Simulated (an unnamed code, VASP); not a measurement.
## Cross-check of RbCl between VASP and the unnamed code

Wanted: the spread between two codes on one cell, functional and k mesh.

Method: plane waves, with VASP 6.6.1 beside it; single point at PBEsol, in the unnamed code.

The database entry behind the starting cell differs from later determinations by our own check (about 0.5 % short), so it need not match the best structure at ambient conditions.

## Step 1: Set-up

It takes space group Fm-3m (No. 225, cubic). Conventional cell: a = 6.548 Å, b = 6.548 Å, c = 6.548 Å, α = 90.00°, β = 90.00°, γ = 90.00°. Rb has 6 Cl at 3.27 Å nearest. Cl has 6 Rb at 3.27 Å nearest. Farther neighbours and most contacts between anions are not listed.

Structure file:

```cif
data_structure
_symmetry_space_group_name_H-M 'P 1'
_symmetry_Int_Tables_number 1
_cell_length_a 4.6301
_cell_length_b 4.6301
_cell_length_c 4.6301
_cell_angle_alpha 60.000
_cell_angle_beta 60.000
_cell_angle_gamma 60.000
_cell_volume 70.19
loop_
_atom_site_label
_atom_site_type_symbol
_atom_site_fract_x
_atom_site_fract_y
_atom_site_fract_z
_atom_site_occupancy
Rb1 Rb 0.00000 0.00000 0.00000 1
Cl2 Cl 0.50000 0.50000 0.50000 1
```

## Step 2: VASP: single point, PBEsol

A single point gives forces, pressure and levels at one fixed geometry, so differences don't come from the geometry; what else differs is listed under the comparison.

Lines of VASP's logs that name or quote its potential files are left out.

Contents of INCAR:

```
SYSTEM = RbCl
PREC = Accurate
ENCUT = 400
EDIFF = 1E-05
NELM = 100
ISMEAR = 0
SIGMA = 0.05
LREAL = .FALSE.
ALGO = Normal
GGA = PS
NBANDS = 14
LORBIT = 11
LWAVE = .FALSE.
LCHARG = .FALSE.
KPAR = 4
```

Contents of POSCAR:

```
RbCl
1.0
    0.0000000000      3.2740000000      3.2740000000
    3.2740000000      0.0000000000      3.2740000000
    3.2740000000      3.2740000000      0.0000000000
Rb Cl
1 1
Direct
    0.0000000000      0.0000000000      0.0000000000
    0.5000000000      0.5000000000      0.5000000000
```

Contents of KPOINTS:

```
Automatic mesh
0
Gamma
6 6 6
0 0 0
```

The projector-augmented-wave data sets are Rb_sv and Cl (PBE family, release 64).

Started as:

```
$ mpirun -np 4 vasp_std
```

Numbers of over 12 decimals in the logs are rounded to 6 here.

The program printed:

```text
[banner, memory and clock lines left out]
running    4 mpi-ranks, on    1 nodes
 distrk:  each k-point on    1 cores,    4 groups
 distr:  one band on    1 cores,    1 groups

 POSCAR found type information on POSCAR RbCl
 POSCAR found :  2 types and       2 ions
|                                                                             |
|               ----> ADVICE to this user running VASP <----                  |
|                                                                             |
|     You enforced a specific xc type in the INCAR file but a different       |
|     [... a line on the potential file left out ...]
|     I HOPE YOU KNOW WHAT YOU ARE DOING!                                     |
|                                                                             |

 LDA part: xc-table for (Slater+PW92), standard interpolation
 POSCAR, INCAR and KPOINTS ok, starting setup
 FFT: planning ... GRIDC
 FFT: planning ... GRID_SOFT
 FFT: planning ... GRID
 WAVECAR not read
 entering main loop
       N       E                     dE             d eps       ncg     rms          rms(c)
DAV:   1     0.781842134365E+02    0.78184E+02   -0.58826E+03   448   0.804E+02
DAV:   2    -0.231716834814E+01   -0.80501E+02   -0.73161E+02   642   0.164E+02
DAV:   3    -0.708896071919E+01   -0.47718E+01   -0.47532E+01   594   0.420E+01
DAV:   4    -0.719870209233E+01   -0.10974E+00   -0.10971E+00   638   0.642E+00
DAV:   5    -0.720069437503E+01   -0.19923E-02   -0.19923E-02   604   0.670E-01    0.301E+00
DAV:   6    -0.690071514770E+01    0.29998E+00   -0.44902E-01   544   0.347E+00    0.226E+00
DAV:   7    -0.688198433680E+01    0.18731E-01   -0.10451E-01   574   0.180E+00    0.131E+00
DAV:   8    -0.689376897241E+01   -0.11785E-01   -0.16018E-02   540   0.800E-01    0.156E-01
DAV:   9    -0.689502523171E+01   -0.12563E-02   -0.17468E-03   586   0.227E-01    0.870E-02
DAV:  10    -0.689549406451E+01   -0.46883E-03   -0.41697E-04   454   0.130E-01    0.145E-02
DAV:  11    -0.689551967774E+01   -0.25613E-04   -0.32608E-05   550   0.361E-02    0.111E-02
DAV:  12    -0.689552641530E+01   -0.67376E-05   -0.22272E-05   466   0.262E-02
   1 F= -.68955264E+01 E0= -.68955264E+01  d E =-.162196E-16
```

Hardware: 4 MPI ranks of AMD EPYC 7R43 (Zen 3), shared host.

OUTCAR, selected parts (step 2):

```text
ion  position               nearest neighbor table
   1  0.000  0.000  0.000-   2 3.27   2 3.27   2 3.27   2 3.27   2 3.27   2 3.27
   2  0.500  0.500  0.500-   1 3.27   1 3.27   1 3.27   1 3.27   1 3.27   1 3.27

  LATTYP: Found a face centered cubic cell.
 ALAT       =     6.5480000000

 Subroutine GETGRP returns: Found 48 space group operations
 (whereof 48 operations were pure point group operations)

The static configuration has the point symmetry O_h .

 Found     16 irreducible k-points:

   k-points           NKPTS =     16   k-points in BZ     NKDIM =     16   number of bands    NBANDS=     14

   dimension x,y,z NGX =    30 NGY =   30 NGZ =   30
   dimension x,y,z NGXF=    60 NGYF=   60 NGZF=   60

   ENCUT  =  400.0 eV  29.40 Ry    5.42 a.u.   7.55  7.55  7.55*2*pi/ulx,y,z

   NELECT =      16.0000    total number of electrons

 k-points in reciprocal lattice and weights: Automatic mesh
   0.00000000  0.00000000  0.00000000       0.005
   0.16666667  0.00000000  0.00000000       0.037
   0.33333333  0.00000000  0.00000000       0.037
   0.50000000  0.00000000  0.00000000       0.019
   0.16666667  0.16666667  0.00000000       0.028
   0.33333333  0.16666667  0.00000000       0.111
   0.50000000  0.16666667  0.00000000       0.111
  -0.33333333  0.16666667  0.00000000       0.111
  -0.16666667  0.16666667  0.00000000       0.056
[...]
-0.33333333  0.33333333  0.16666667       0.111
  -0.33333333  0.50000000  0.16666667       0.056

 average (electrostatic) potential at core
       1 -37.8551       2 -94.4484

 E-fermi :  -1.6153

 k-point     1 :       0.0000    0.0000    0.0000
  band No.  band energies     occupation
    ...
      4      -9.7954      2.00000
      5      -9.7954      2.00000
      6      -1.8929      2.00000
      7      -1.8929      2.00000
      8      -1.8929      2.00000
      9       2.9935      0.00000
     10       6.0189      0.00000
     11       6.0189      0.00000
     12       6.0189      0.00000
     13       7.0099      0.00000
    ...

 k-point     2 :       0.1667    0.0000    0.0000
  band No.  band energies     occupation
    ...
      4      -9.7986      2.00000
      5      -9.7875      2.00000
      6      -2.1667      2.00000
      7      -1.9890      2.00000
      8      -1.9890      2.00000
      9       3.6320      0.00000
     10       5.8363      0.00000
     11       6.3717      0.00000
     12       6.3717      0.00000
     13       7.4309      0.00000
    ...

 k-point     3 :       0.3333    0.0000    0.0000
  band No.  band energies     occupation
    ...
      4      -9.8050      2.00000
      5      -9.7723      2.00000
      6      -2.6147      2.00000
      7      -2.1698      2.00000
      8      -2.1698      2.00000
      9       4.9854      0.00000
     10       5.8335      0.00000
     11       7.3476      0.00000
     12       7.3476      0.00000
     13       8.4937      0.00000
    ...

  Total       -0.0084890     -0.0084890     -0.0084890      0.0000000     -0.0000000      0.0000000
  in kB       -0.1937771     -0.1937771     -0.1937771      0.0000000     -0.0000000      0.0000000
  external PRESSURE =      -0.1937771 kB  Pullay stress =       0.0000000 kB

  energy-cutoff  :      400.00
  volume of cell :       70.19
      direct lattice vectors                 reciprocal lattice vectors
     0.000000000  3.274000000  3.274000000    -0.152718387  0.152718387  0.152718387
     3.274000000  0.000000000  3.274000000     0.152718387 -0.152718387  0.152718387
     3.274000000  3.274000000  0.000000000     0.152718387  0.152718387 -0.152718387

 POSITION                                       TOTAL-FORCE (eV/Angst)
 -----------------------------------------------------------------------------------
      0.00000      0.00000      0.00000         0.000000      0.000000      0.000000
      3.27400      3.27400      3.27400        -0.000000     -0.000000     -0.000000
 -----------------------------------------------------------------------------------
    total drift:                                0.000000      0.000000      0.000000

  FREE ENERGIE OF THE ION-ELECTRON SYSTEM (eV)
  ---------------------------------------------------
  free  energy   TOTEN  =        -6.8955264153 eV

  energy  without entropy=       -6.8955264153  energy(sigma->0) =       -6.89552642

 total charge
# of ion       s       p       d       tot
------------------------------------------
    1        1.938   5.356   0.024   7.318
    2        1.579   3.534   0.000   5.113
--------------------------------------------------
tot          3.517   8.890   0.024  12.431

[... 3 further parts left out ...]
```

The run ends at a pressure of -0.02 GPa.

## Step 3: unnamed code: single point, PBEsol

The unnamed code runs on its default PAW (the set named soft_2) files.

The same cell, functional, mesh and smearing now go to the unnamed code, which takes its cutoff from its data sets.

Contents of input.yaml:

```yaml
crystal:
  lattice:
    - [0.0, 3.274, 3.274]
    - [3.274, 0.0, 3.274]
    - [3.274, 3.274, 0.0]
  atoms:
    - { symbol: Rb, position: [0.0, 0.0, 0.0] }
    - { symbol: Cl, position: [0.5, 0.5, 0.5] }
hamiltonian:
  xc: pbesol
  pseudopotentials: { kind: paw }
kpoints:
  mp_grid: { grid: [6, 6, 6] }
scf:
  occupations: { method: gaussian, width: 0.05 }
  n_extra_bands: 4
output:
  forces: true
  stress: true
  eigenvalues: true
  write_density: true
  write_potential: true
  elf: true
  volumetric_format: npy
```

Started as:

```
$ dft run input.yaml --threads 2 --pin off --max-ram 4608MiB --backend cpu --events-out ev --progress --plain --runs-dir out
```

The program printed:

```text
scf.n_extra_bands = 4 over 8 filled bands (N_el = 16.0): the run solves 12 bands
Engine: dft, x86_64-unknown-linux-gnu
Pseudopotentials: kind: paw
Pseudopotential: Rb, paw, valence charge 9, recommended cutoff 420 eV (normal), Rb.paw
Pseudopotential: Cl, paw, valence charge 7, recommended cutoff 420 eV (normal), Cl.paw
Functional definition: PBEsol
  exchange = pbesol_x
  correlation = pbesol_c
Crystal: 2 atoms, lattice volume = 70.189 Å³
Basis set: ecut = 420 eV, 1363 PW (Γ), exchange–correlation on 64×64×64 points (8 copies of the dense FFT grid, shifted against one another)
Bands: 12, of which v1, the nominal top of the filled ones, is band 8 counted from 1 (7 counted from 0)
Symmetry: 48 space group operations
Space group: Fm-3m (ITA 225), of the structure as read, at distance tolerance 4.1e-5 Å
k-points: 16 of 216
Non-local potential: Rb, projectors of the file, l = 0: 3, l = 1: 2, l = 2: 2
Non-local potential: Cl, projectors of the file, l = 0: 2, l = 1: 2, l = 2: 2
PAW form: soft (Blöchl's): semilocal exchange-correlation on the pseudo side does not see the compensation charge
PAW frozen core: Rb, regenerated for the run's functional, and the local potential with it (the file was generated under x = pbe(κ = 0.804, μ = 0.219515), c = pbe(β = 0.066725))
PAW frozen core: Cl, regenerated for the run's functional, and the local potential with it (the file was generated under x = pbe(κ = 0.804, μ = 0.219515), c = pbe(β = 0.066725))
PAW one-centre angular grid: Rb, 110 points (default); XC on 64 Gauss nodes
PAW one-centre angular grid: Cl, 110 points (default); XC on 64 Gauss nodes
Initial density: superposition of atomic densities (neutral atoms: chi_scale 0, normalization atom), corrected by the library's trained network
Initial wavefunctions: pseudopotential atomic-orbital guess
Functional: x = pbesol(κ = 0.804, μ = 0.123457), c = pbesol(β = 0.046)
SCF iter   1: F=—  HF=-4281.684658 eV  |F-HF|=—  |Δ(HF+E_count)|=         —  Δρ=2.86e-3  dr2=9.14e-3  ethr=1.77e-3  ⟨swp⟩=8.2  Hψ=1356  notcnv=0
preconditioner: auto → none  [insulator: Δε(μ)=4.816 eV  Ē_g=13.671 eV  σ=0.050 eV  W_gap=1.00  n_scr=14 (ndim 8)  ℏωp=16.6 eV  f_vac=0.096  D(μ)=0.00/eV (n_scr^D=0)  ε∞_Penn≈2.5]
SCF iter   2: F=—  HF=-4281.682252 eV  |F-HF|=—  |Δ(HF+E_count)|=   2.41e-3  Δρ=9.32e-4  dr2=3.83e-4  ethr=5.71e-5  ⟨swp⟩=2.0  Hψ=462  notcnv=0
SCF iter   3: F=—  HF=-4281.682185 eV  |F-HF|=—  |Δ(HF+E_count)|=   6.63e-5  Δρ=4.04e-4  dr2=6.49e-5  ethr=2.39e-6  ⟨swp⟩=2.1  Hψ=244  notcnv=0
SCF iter   4: F=—  HF=-4281.682202 eV  |F-HF|=—  |Δ(HF+E_count)|=   1.64e-5  Δρ=8.51e-5  dr2=3.24e-6  ethr=4.06e-7  ⟨swp⟩=1.2  Hψ=220  notcnv=0
iter 5 did not close the SCF: its close was put off for the readings that it lacked (scf_convergence_deferred on its scf_iter line)
SCF iter   5: F=-4281.682202 eV  HF=-4281.682202 eV  |F-HF|=2.38e-8  |Δ(HF+E_count)|=   3.82e-7  Δρ=9.14e-6  dr2=3.99e-8  ethr=2.03e-8  ⟨swp⟩=2.0  Hψ=284  notcnv=0
SCF iter   6: F=-4281.682202 eV  HF=-4281.682202 eV  |F-HF|=5.98e-10  |Δ(HF+E_count)|=   2.63e-8  Δρ=7.76e-7  dr2=2.13e-10  ethr=2.49e-10  ⟨swp⟩=6.6  Hψ=1185  notcnv=0
SCF 1 converged in 6 iterations: F = -4281.682202 eV  dr2 = 2.13e-10
  greatest PAW one-centre occupation: 0.973 electrons in one spin orbital (limit 2), on the Rb atom at site 0 (counted from 0), in its partial waves of l = 0
SCF converged after 6 iterations
Free energy (F): -4281.682202 eV
Harris-Foulkes:  -4281.682202 eV  (|F-HF|=5.98e-10)
Internal energy: -4281.682202 eV  (E = F + TS)
E sigma→0 (E₀):  -4281.682202 eV
Fermi energy:    3.471625 eV
--- Per-component energies (eV) ---
  E_band       = -105.034079
  E_kinetic    = 354.458087
  E_local      = -804.045450  (includes V_loc(G=0)·N_el)
  E_nonlocal   = 203.574432
  E_hartree    = 217.496242
  E_xc         = -235.945364
  E_vxc        = -258.559793  (∫ρ·V_xc dr)
  E_paw        = -3211.083527  (= ΣΔE_a)
  E_vpaw       = -35.454003  (= ΣTr[D̂ρ^β])
  E_aug_tail   = 0.000093  (compensation charges beyond the density's cutoff)
  E_ewald      = -806.338818
  E_core_change = 0.202103  (= ΣΔE_core)
  E_smearing   = -0.000000  (= −TS)
  E_closure    = 0.000000  (closes the sum)
  Σ components = -4281.682202   (vs F -4281.682202, Δ=0.00e0)
--- Forces (eV/Å), atoms counted from 1 ---
  atom   1  Rb    -0.00000000    -0.00000000     0.00000000
  atom   2  Cl     0.00000000    -0.00000000     0.00000000
  max |Σ_I F_I| component: 1.14e-29 eV/Å
--- Stress (GPa, compression-positive) ---
       -0.036368       0.000000       0.000000
        0.000000      -0.036368       0.000000
        0.000000       0.000000      -0.036368
  P = ⅓ Tr σ = -0.0364 GPa (-0.364 kbar)
--- Band table (eV; the first three rows and the last of 16) ---
  k-point 0: bands = [... 4 lower, -6.8683, 1.0259, 1.0259, 1.0259, 5.9168, 8.9294, 8.9294, 8.9294]
  k-point 1: bands = [... 4 lower, -6.8606, 0.7533, 0.9306, 0.9306, 6.5551, 8.7474, 9.2803, 9.2803]
  k-point 2: bands = [... 4 lower, -6.8455, 0.3072, 0.7512, 0.7512, 7.9070, 8.7477, 10.2543, 10.2543]
  k-point 15: bands = [... 4 lower, -6.8857, 0.6473, 0.7356, 0.8443, 7.8113, 9.4998, 9.7861, 10.8308]
```

It took 0.73 s on 2 threads of AMD EPYC 7B13 (Zen 3), shared host; peak memory 0.36 GiB; 1.2 s of CPU time.

The run ends at a pressure of -0.04 GPa.

## Step 4: Side by side

Known differences besides the potentials themselves: the cutoff is 420 eV in the unnamed code and 400 eV in VASP; the unnamed code makes its cores anew for this functional, VASP keeps those of its PBE data sets; VASP leaves aspherical gradient terms in its spheres out (LASPH is not set), the unnamed code keeps them. Total energies have different zeros and are not compared.

Compared:

| quantity | unnamed code | VASP | difference |
| --- | --- | --- | --- |
| pressure (GPa) | -0.04 | -0.02 | -0.02 |
| gap on the k mesh (eV) | 4.891 | 4.886 | +0.005 |

A gap on the mesh is an upper bound, since the band edges may lie between its points.

## Step 5: Results

```
difference in gap on the k mesh (single point, PBEsol) : 0.0046 eV
```

What this shows: The difference in gap on the k mesh is 0.0046 eV (single point, PBEsol), within the 0.08 eV picked in this series as the mark of a large difference. Such differences can come from data sets, numerical settings and the points named under the comparisons, not from the functional's error against experiment.

[Lines on the potential files, build, host, timing and source positions are cut from VASP's logs without a mark.]

[Logs are printed without paths, hosts, clocks, repeated set-up lines and the standing remarks that a program may print on its own settings, such as how far it seeks lower states.]

[Hosts, paths, dates, database ids (printed as entryN), source tags and the programs' standing remarks are cut or masked in the printed files.]
